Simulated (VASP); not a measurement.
**TiAs: equation of state with PBEsol**

The system is TiAs.

```xyz
8
Lattice="3.6500 0.0000 0.0000 -1.8250 3.1610 0.0000 0.0000 0.0000 12.3000" Properties=species:S:1:pos:R:3 pbc="T T T"
As    1.8250    1.0537    3.0750
As    0.0000    2.1073    9.2250
As    0.0000    0.0000    6.1500
As    0.0000    0.0000    0.0000
Ti    1.8250    1.0537   10.7625
Ti    0.0000    2.1073    4.6125
Ti    1.8250    1.0537    7.6875
Ti    0.0000    2.1073    1.5375
```

- Program: VASP 6.6.1
- Task: equation of state
- Functional: PBEsol
- Potentials or basis: VASP PAW PBE potentials, release 64 (As, Ti_sv)
- Cutoff: 520 eV
- k mesh: 8 × 8 × 3
- Occupations: fermi-dirac, width 0.05 eV
- Spin: no spin polarisation

```yaml
Equilibrium_volume: 16.91 Å³/atom
Bulk_modulus_at_fixed_shape_and_positions: 129 GPa
Pressure_derivative_of_the_bulk_modulus: 4.3
```

Energy against volume, from the lowest point:
| volume (Å³/atom) | energy (meV/atom) |
| --- | --- |
| 16.675 | 0.94 |
| 17.030 | 0.00 |
| 17.384 | 4.85 |
| 17.739 | 14.87 |
| 18.094 | 29.54 |
| 18.449 | 48.36 |
| 18.803 | 70.89 |


Caveat: the cell was scaled at fixed shape and fractional positions, which overstates the stiffness of a crystal with free parameters, most of all of layers and chains; the PAW data sets were made with another functional, which shifts forces and pressure a little.

Timing: the PBEsol equation of state behind this (8 atoms in its input) needed 17 min on 2 MPI ranks of Intel Xeon Platinum 8375C (Ice Lake). Command: `mpirun -np 2 vasp_std > vasp.out`. The host was shared with other jobs, which can slow a run.
